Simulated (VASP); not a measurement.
A run of VASP 6.6.1:

File INCAR:

```
  PREC = Accurate
  ENCUT = 520
  EDIFF = 1E-6
  ISMEAR = 1
  SIGMA = 0.1
  LREAL = False
  LASPH = True
  NELM = 80
  ALGO = Normal
  ISIF = 2
  LWAVE = False
  LCHARG = False
  LMAXMIX = 4
  GGA = PS
  NBANDS = 30
  ICORELEVEL = 1
```

Contents of KPOINTS:

```
regular mesh
0
Gamma
  10 10 10
```

POSCAR

```
Cu3Pd                                   
1.0
    3.6564465981      0.0000000000      0.0000000000
    0.0000000000      3.6564465981      0.0000000000
    0.0000000000      0.0000000000      3.6564465981
  Cu              Pd            
     3     1
Direct
     0.0000000000000000    0.5000000000000000    0.5000000000000000
     0.5000000000000000    0.0000000000000000    0.5000000000000000
     0.5000000000000000    0.5000000000000000    0.0000000000000000
     0.0000000000000000    0.0000000000000000    0.0000000000000000
```

KPOINTS_OPT

```
explicit points
94
Reciprocal
 0.0000000000  0.0000000000  0.0000000000 1
 0.0000000000  0.0357142857  0.0000000000 1
 0.0000000000  0.0714285714  0.0000000000 1
 0.0000000000  0.1071428571  0.0000000000 1
 0.0000000000  0.1428571429  0.0000000000 1
 0.0000000000  0.1785714286  0.0000000000 1
 0.0000000000  0.2142857143  0.0000000000 1
 0.0000000000  0.2500000000  0.0000000000 1
 0.0000000000  0.2857142857  0.0000000000 1
 0.0000000000  0.3214285714  0.0000000000 1
 0.0000000000  0.3571428571  0.0000000000 1
 0.0000000000  0.3928571429  0.0000000000 1
 0.0000000000  0.4285714286  0.0000000000 1
 0.0000000000  0.4642857143  0.0000000000 1
 0.0000000000  0.5000000000  0.0000000000 1
 0.0000000000  0.5000000000  0.0000000000 1
 0.0357142857  0.5000000000  0.0000000000 1
 0.0714285714  0.5000000000  0.0000000000 1
 0.1071428571  0.5000000000  0.0000000000 1
 0.1428571429  0.5000000000  0.0000000000 1
 0.1785714286  0.5000000000  0.0000000000 1
 0.2142857143  0.5000000000  0.0000000000 1
 0.2500000000  0.5000000000  0.0000000000 1
 0.2857142857  0.5000000000  0.0000000000 1
 0.3214285714  0.5000000000  0.0000000000 1
 0.3571428571  0.5000000000  0.0000000000 1
 0.3928571429  0.5000000000  0.0000000000 1
 0.4285714286  0.5000000000  0.0000000000 1
 0.4642857143  0.5000000000  0.0000000000 1
 0.5000000000  0.5000000000  0.0000000000 1
 0.5000000000  0.5000000000  0.0000000000 1
 0.4642857143  0.4642857143  0.0000000000 1
 0.4285714286  0.4285714286  0.0000000000 1
 0.3928571429  0.3928571429  0.0000000000 1
 0.3571428571  0.3571428571  0.0000000000 1
 0.3214285714  0.3214285714  0.0000000000 1
 0.2857142857  0.2857142857  0.0000000000 1
 0.2500000000  0.2500000000  0.0000000000 1
 0.2142857143  0.2142857143  0.0000000000 1
 0.1785714286  0.1785714286  0.0000000000 1
 0.1428571429  0.1428571429  0.0000000000 1
 0.1071428571  0.1071428571  0.0000000000 1
 0.0714285714  0.0714285714  0.0000000000 1
 0.0357142857  0.0357142857  0.0000000000 1
 0.0000000000  0.0000000000  0.0000000000 1
 0.0000000000  0.0000000000  0.0000000000 1
 0.0357142857  0.0357142857  0.0357142857 1
 0.0714285714  0.0714285714  0.0714285714 1
 0.1071428571  0.1071428571  0.1071428571 1
 0.1428571429  0.1428571429  0.1428571429 1
 0.1785714286  0.1785714286  0.1785714286 1
 0.2142857143  0.2142857143  0.2142857143 1
 0.2500000000  0.2500000000  0.2500000000 1
 0.2857142857  0.2857142857  0.2857142857 1
 0.3214285714  0.3214285714  0.3214285714 1
 0.3571428571  0.3571428571  0.3571428571 1
 0.3928571429  0.3928571429  0.3928571429 1
 0.4285714286  0.4285714286  0.4285714286 1
 0.4642857143  0.4642857143  0.4642857143 1
 0.5000000000  0.5000000000  0.5000000000 1
 0.5000000000  0.5000000000  0.5000000000 1
 0.4642857143  0.5000000000  0.4642857143 1
 0.4285714286  0.5000000000  0.4285714286 1
 0.3928571429  0.5000000000  0.3928571429 1
 0.3571428571  0.5000000000  0.3571428571 1
 0.3214285714  0.5000000000  0.3214285714 1
 0.2857142857  0.5000000000  0.2857142857 1
 0.2500000000  0.5000000000  0.2500000000 1
 0.2142857143  0.5000000000  0.2142857143 1
 0.1785714286  0.5000000000  0.1785714286 1
 0.1428571429  0.5000000000  0.1428571429 1
 0.1071428571  0.5000000000  0.1071428571 1
 0.0714285714  0.5000000000  0.0714285714 1
 0.0357142857  0.5000000000  0.0357142857 1
 0.0000000000  0.5000000000  0.0000000000 1
 0.5000000000  0.5000000000  0.0000000000 1
 0.5000000000  0.5000000000  0.0357142857 1
 0.5000000000  0.5000000000  0.0714285714 1
 0.5000000000  0.5000000000  0.1071428571 1
 0.5000000000  0.5000000000  0.1428571429 1
 0.5000000000  0.5000000000  0.1785714286 1
 0.5000000000  0.5000000000  0.2142857143 1
 0.5000000000  0.5000000000  0.2500000000 1
 0.5000000000  0.5000000000  0.2857142857 1
 0.5000000000  0.5000000000  0.3214285714 1
 0.5000000000  0.5000000000  0.3571428571 1
 0.5000000000  0.5000000000  0.3928571429 1
 0.5000000000  0.5000000000  0.4285714286 1
 0.5000000000  0.5000000000  0.4642857143 1
 0.5000000000  0.5000000000  0.5000000000 1
 0.0000000000  0.0000000000  0.0000000000 1
 0.5000000000  0.5000000000  0.0000000000 1
 0.5000000000  0.5000000000  0.5000000000 1
 0.0000000000  0.5000000000  0.0000000000 1
```

Potentials or basis: VASP PAW PBE potentials, release 64 (Cu, Pd).

Command:

```console
$ cat potpaw_PBE.64/Cu/POTCAR potpaw_PBE.64/Pd/POTCAR > POTCAR
$ mpirun -np 1 vasp_std > vasp.out
```

Hardware: 1 thread of Intel(R) Xeon(R) Platinum 8488C (Sapphire Rapids), on a shared host.

Q: How long does it take, and how much memory?

A: It took 80 s on 1 thread of Intel(R) Xeon(R) Platinum 8488C (Sapphire Rapids), with other jobs on the host, peak memory 0.24 GiB. Counts: scf iterations 33, k points 56.
